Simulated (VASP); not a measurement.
# Nb2CN (R-3m) in VASP: single point with PBEsol

Aim: the single point of Nb2CN with PBEsol.

Everything below comes from runs of VASP 6.6.1. Logs are shortened: lines on timing, memory, paths and dates and some standing lists are left out, and cuts for length are marked.

### Step 1. The cell of the first run

Symmetry: R-3m, No. 166, trigonal system. Conventional cell: a = 3.067 Å, b = 3.067 Å, c = 14.798 Å, α = 90.00°, β = 90.00°, γ = 120.00°. Around Nb (site symmetry 3m) lie 3 C at 2.08 Å and 3 N at 2.24 Å. C (site symmetry -3m) is surrounded by 6 Nb at 2.08 Å. N (site symmetry -3m) has 6 Nb at 2.24 Å as nearest neighbours.

The cell comes from a database or a generator and needn't be the stable form of this composition.

### Step 2. Single point, PBEsol (functional PBEsol, strained and moved within the space group)

Input file INCAR:

```
ALGO = Normal
EDIFF = 1E-7
ENCUT = 520
GGA = PS
ISIF = 2
ISMEAR = 0
LASPH = True
LCHARG = True
LELF = True
LREAL = False
LVHAR = True
LWAVE = False
NBANDS = 26
NELM = 100
PREC = Accurate
SIGMA = 0.1
```

Input file KPOINTS:

```
k-points
0
Gamma
  15 15 15
```

Input file POSCAR:

```
Nb2CN
1.0
    1.5334558568      0.8853411517      4.9325428307
   -1.5334558568      0.8853411517      4.9325428307
    0.0000000000     -1.7706823035      4.9325428307
Nb C N
2 1 1
Direct
    0.7406791001      0.7406791001      0.7406791001
    0.2593208999      0.2593208999      0.2593208999
    0.0000000000      0.0000000000      0.0000000000
    0.5000000000      0.5000000000      0.5000000000
```

Potentials or basis: VASP PAW PBE potentials, release 64 (Nb_sv, C, N).

Launch:

```
$ cat potpaw_PBE.64/Nb_sv/POTCAR potpaw_PBE.64/C/POTCAR potpaw_PBE.64/N/POTCAR > POTCAR
$ mpirun -np 1 vasp_std > vasp.out
```

OUTCAR:

```text
EDIFF = 1E-7
   ENCUT = 520
   GGA = PS
   ISIF = 2
   ISMEAR = 0
   LASPH = True
   LREAL = False
   NELM = 100
   PREC = Accurate

 ion  position               nearest neighbor table
   1  0.741  0.741  0.741-   3 2.08   3 2.08   3 2.08   4 2.24   4 2.24   4 2.24   2 2.82   2 2.82
                             2 2.82
   2  0.259  0.259  0.259-   3 2.08   3 2.08   3 2.08   4 2.24   4 2.24   4 2.24   1 2.82   1 2.82
                             1 2.82
   3  0.000  0.000  0.000-   1 2.08   1 2.08   2 2.08   2 2.08   1 2.08   2 2.08
   4  0.500  0.500  0.500-   2 2.24   2 2.24   1 2.24   1 2.24   2 2.24   1 2.24

  LATTYP: Found a trigonal (rhomboedric) cell.
 ALAT       =     5.2407341658
 COS(alpha) =     0.8287666745

  Lattice vectors:

 A1 = (   1.5334558568,   0.8853411517,   4.9325428307)
 A2 = (  -1.5334558568,   0.8853411517,   4.9325428307)
 A3 = (   0.0000000000,  -1.7706823035,   4.9325428307)

Analysis of symmetry for initial positions (statically):
=====================================================================
 Subroutine PRICEL returns:
 Original cell was already a primitive cell.

 Routine SETGRP: Setting up the symmetry group for a
 trigonal (rhombohedral) supercell.

 Subroutine GETGRP returns: Found 12 space group operations
 (whereof 12 operations were pure point group operations)
 out of a pool of 12 trial point group operations.

The static configuration has the point symmetry D_3d.

Analysis of symmetry for dynamics (positions and initial velocities):
=====================================================================
 Subroutine PRICEL returns:
 Original cell was already a primitive cell.

 Routine SETGRP: Setting up the symmetry group for a
 trigonal (rhombohedral) supercell.

 Subroutine GETGRP returns: Found 12 space group operations
 (whereof 12 operations were pure point group operations)
 out of a pool of 12 trial point group operations.

The dynamic configuration has the point symmetry D_3d.

 Subroutine INISYM returns: Found 12 space group operations
 (whereof 12 operations are pure point group operations),
 and found     1 'primitive' translations

----------------------------------------------------------------------------------------

                                     Primitive cell

  volume of cell :      40.1795

  direct lattice vectors                    reciprocal lattice vectors
     1.533455857  0.885341152  4.932542831     0.326060902  0.188251350  0.067578396
    -1.533455857  0.885341152  4.932542831    -0.326060902  0.188251350  0.067578396
     0.000000000 -1.770682304  4.932542831     0.000000000 -0.376502699  0.067578396

  length of vectors
     5.240734166  5.240734166  5.240734166     0.382519440  0.382519440  0.382519440

  position of ions in fractional coordinates (direct lattice)
     0.740679100  0.740679100  0.740679100
     0.259320900  0.259320900  0.259320900
     0.000000000  0.000000000  0.000000000
     0.500000000  0.500000000  0.500000000

  ion indices of the primitive-cell ions
   primitive index   ion index
                 1           1
                 2           2
                 3           3
                 4           4

----------------------------------------------------------------------------------------

 KPOINTS: k-points

Automatic generation of k-mesh.
 Grid dimensions read from file:
 generate k-points for:   15   15   15

 Generating k-lattice:

  Cartesian coordinates                     Fractional coordinates (reciprocal lattice)
     0.021737393  0.012550090  0.004505226     0.066666667  0.000000000 -0.000000000
    -0.021737393  0.012550090  0.004505226     0.000000000  0.066666667 -0.000000000
     0.000000000 -0.025100180  0.004505226    -0.000000000 -0.000000000  0.066666667

  Length of vectors
     0.025501296  0.025501296  0.025501296

  Shift w.r.t. Gamma in fractional coordinates (k-lattice)
     0.000000000  0.000000000  0.000000000

 Subroutine IBZKPT returns following result:
 ===========================================

 Found    344 irreducible k-points:

 Following reciprocal coordinates:
            Coordinates               Weight
  0.000000  0.000000  0.000000      1.000000
  0.066667 -0.000000 -0.000000      6.000000
  0.133333  0.000000  0.000000      6.000000
  0.200000  0.000000  0.000000      6.000000
  0.266667  0.000000  0.000000      6.000000
  0.333333  0.000000  0.000000      6.000000
[... 16 lines left out ...]
  0.133333  0.133333  0.000000      6.000000
  0.200000  0.133333  0.000000     12.000000
 [... further k-points ...]
   k-points           NKPTS =    344   k-points in BZ     NKDIM =    344   number of bands    NBANDS=     26
   number of dos      NEDOS =    301   number of ions     NIONS =      4
   total plane-waves  NPLWV =  64000
   dimension x,y,z NGX =    40 NGY =   40 NGZ =   40
   dimension x,y,z NGXF=    80 NGYF=   80 NGZF=   80
   ions per type =               2   1   1
   NGX,Y,Z   is equivalent  to a cutoff of  12.69, 12.69, 12.69 a.u.
   NGXF,Y,Z  is equivalent  to a cutoff of  25.38, 25.38, 25.38 a.u.
 SYSTEM =  unknown system
   PREC   = accura    normal or accurate (medium, high low for compatibility)
   ISTART =      0    job   : 0-new  1-cont  2-samecut
   ICHARG =      2    charge: 1-file 2-atom 10-const
   ISPIN  =      1    spin polarized calculation?
   LNONCOLLINEAR =      F non collinear calculations
   LSORBIT =      F    spin-orbit coupling
   LASPH  =      T    aspherical Exc in radial PAW
   ENCUT  =  520.0 eV  38.22 Ry    6.18 a.u.   9.74  9.74  9.74*2*pi/ulx,y,z
   NELM   =    100;   NELMIN=  2; NELMDL= -5     # of ELM steps
   EDIFF  = 0.1E-06   stopping-criterion for ELM
   LREAL  =      F    real-space projection
   EDIFFG = 0.1E-05   stopping-criterion for IOM
   NSW    =      0    number of steps for IOM
   IBRION =     -1    ionic relax: 0-MD 1-quasi-New 2-CG
   NFREE  =      0    steps in history (QN), initial steepest desc. (CG)
   ISIF   =      2    stress and relaxation
   ISYM   =      2    0-nonsym 1-usesym 2-fastsym
   POTIM  = 0.5000    time-step for ionic-motion
   TEBEG  =    0.0;   TEEND  =   0.0 temperature during run
   PSTRESS=    0.0 pullay stress
   NELECT =      35.0000    total number of electrons
   NUPDOWN=      -1.0000    fix difference up-down
   EMIN   =  10.00;   EMAX   =-10.00  energy-range for DOS
   EFERMI =   0.00;   METHOD = LEGACY
   ISMEAR =     0;   SIGMA  =   0.10  broadening in eV -4-tet -1-fermi 0-gaus
   EFERMI_NEDOS =   21; number of points for ismear=-14 and -15
   IALGO  =     38    algorithm
   IMIX   =      4    mixing-type and parameters
     AMIX     =   0.40;   BMIX     =  1.00
     AMIX_MAG =   1.60;   BMIX_MAG =  1.00
  volume/ion in A,a.u.               =      10.04        67.79
  Fermi-wavevector in a.u.,A,eV,Ry     =   1.563494  2.954575 33.259617  2.444513
  Thomas-Fermi vector in A             =   2.666257
   LORBIT       =      0    0 simple, 1 ext, 2 COOP (PROOUT), +10 PAW based schemes
   GGA     = PS    functional components
   LHFCALC =     F    Hartree Fock is set to
   AEXX    =    0.0000 exact exchange contribution
   IVDW    =     0    specifies the selected vdW correction
   LEPSILON=     F    determine dielectric tensor
   LRPA    =     F    only Hartree local field effects (RPA)
 non-spin polarized calculation
 Gauss-broadening in eV      SIGMA  =   0.10
  energy-cutoff  :      520.00
  volume of cell :       40.18
 maximum number of plane-waves:      1093
   NGX = 19   NGY = 19   NGZ = 19

 number of electron      35.0000000 magnetization

 Free energy of the ion-electron system (eV)
  ---------------------------------------------------
  ext. energy  EPLUGINS =         0.00000000
  ---------------------------------------------------
  free energy    TOTEN  =       -43.45112467 eV

  energy without entropy =      -43.44445596  energy(sigma->0) =      -43.44779032

 E-fermi :  14.1443     XC(G=0): -13.7771

 val. band max:       14.1430639298   @ k =  -0.1333   0.4000   0.1333
 cond. band min:      14.1534897590   @ k =   0.2000   0.1333   0.0000
 fundamental gap:      0.0104258292
 Fermi energy:        14.1443052054

 k-point     1 :       0.0000    0.0000    0.0000
  band No.  band energies     occupation
      1     -41.5318      2.00000
      2     -41.2782      2.00000
      3     -18.4764      2.00000
      4     -17.2942      2.00000
      5     -17.2942      2.00000
      6     -17.1143      2.00000
[... 18 lines left out ...]
     25      19.3836      0.00000
     26      20.7775      0.00000

 k-point     2 :       0.0667   -0.0000   -0.0000
  band No.  band energies     occupation
      1     -41.5245      2.00000
      2     -41.2760      2.00000
      3     -18.4571      2.00000
      4     -17.3440      2.00000
      5     -17.3068      2.00000
      6     -17.1563      2.00000
[... 18 lines left out ...]
     25      19.8753      0.00000
     26      21.0463      0.00000

 k-point     3 :       0.1333    0.0000    0.0000
  band No.  band energies     occupation
      1     -41.5036      2.00000
      2     -41.2702      2.00000
      3     -18.4020      2.00000
      4     -17.4742      2.00000
      5     -17.3414      2.00000
      6     -17.2722      2.00000
[... 18 lines left out ...]
     25      20.8785      0.00000
     26      21.7809      0.00000

 k-point     4 :       0.2000    0.0000    0.0000
  band No.  band energies     occupation
      1     -41.4716      2.00000
      2     -41.2627      2.00000
      3     -18.3203      2.00000
      4     -17.6523      2.00000
      5     -17.4328      2.00000
      6     -17.3907      2.00000
[... 18 lines left out ...]
     25      21.5637      0.00000
     26      22.3327      0.00000
[... 496 lines left out ...]
      1     -41.5109      2.00000
      2     -41.2715      2.00000
      3     -18.4235      2.00000
      4     -17.4252      2.00000
      5     -17.3468      2.00000
      6     -17.2267      2.00000
[... 18 lines left out ...]
     25      20.4865      0.00000
     26      21.5279      0.00000

 k-point    23 :       0.1333    0.1333    0.0000
  band No.  band energies     occupation
      1     -41.5021      2.00000
      2     -41.2718      2.00000
      3     -18.3919      2.00000
      4     -17.4770      2.00000
      5     -17.3544      2.00000
      6     -17.2786      2.00000
[... 18 lines left out ...]
     25      20.7194      0.00000
     26      21.7931      0.00000

 k-point    24 :       0.2000    0.1333    0.0000
  band No.  band energies     occupation
      1     -41.4819      2.00000
      2     -41.2675      2.00000
      3     -18.3404      2.00000
      4     -17.5842      2.00000
      5     -17.4429      2.00000
      6     -17.3218      2.00000
[... 18 lines left out ...]
     25      21.2589      0.00000
     26      21.9908      0.00000

 [... further k-points ...]
[... 5 lines left out ...]
  --------------------------------------------------------------------------------------
  -------------------------------------------------------------------------------------
  Total        7.5484263      7.5484263      9.5356860      0.0000000     -0.0000000     -0.0000000
  in kB      300.9975456    300.9975456    380.2405918      0.0000000     -0.0000000     -0.0000000
  external PRESSURE =     327.4118943 kB  Pullay stress =       0.0000000 kB

 VOLUME and BASIS-vectors are now :
 -----------------------------------------------------------------------------
  energy-cutoff  :      520.00
  volume of cell :       40.18
      direct lattice vectors                 reciprocal lattice vectors
     1.533455857  0.885341152  4.932542831     0.326060902  0.188251350  0.067578396
    -1.533455857  0.885341152  4.932542831    -0.326060902  0.188251350  0.067578396
     0.000000000 -1.770682304  4.932542831     0.000000000 -0.376502699  0.067578396

 POSITION                                       TOTAL-FORCE (eV/Angst)
 -----------------------------------------------------------------------------------
      0.00000     -0.00000     10.96029         0.000000     -0.000000      2.876414
      0.00000     -0.00000      3.83733         0.000000      0.000000     -2.876414
      0.00000      0.00000      0.00000         0.000000     -0.000000      0.000000
      0.00000     -0.00000      7.39881        -0.000000     -0.000000     -0.000000
 -----------------------------------------------------------------------------------
    total drift:                                0.000000     -0.000000      0.000000

  FREE ENERGIE OF THE ION-ELECTRON SYSTEM (eV)
  ---------------------------------------------------
  free  energy   TOTEN  =       -43.4511246725 eV

  energy  without entropy=      -43.4444559638  energy(sigma->0) =      -43.44779032
```

It took 5 min on 1 thread of Intel Xeon 6975P-C (Granite Rapids), shared host; peak memory 0.49 GiB.

Results:

- Free energy: -43.4511 eV
- Pressure: 32.7 GPa
- Largest force: 2.876 eV/Å
- Band gap on the k mesh: none (metal or under the smearing width)

Forces on the atoms (eV/Å):
```
Nb   0.000  0.000  2.876
Nb   0.000  0.000 -2.876
C    0.000  0.000  0.000
N    0.000  0.000  0.000
```

Stress tensor (GPa, compression positive):
```
30.10  0.00  0.00
 0.00 30.10  0.00
 0.00  0.00 38.02
```

Caveat: so large a pressure means that the cell lies far from this level's equilibrium, or that cutoff or potentials fall short; the potentials were made for another functional, which shifts forces and pressure.
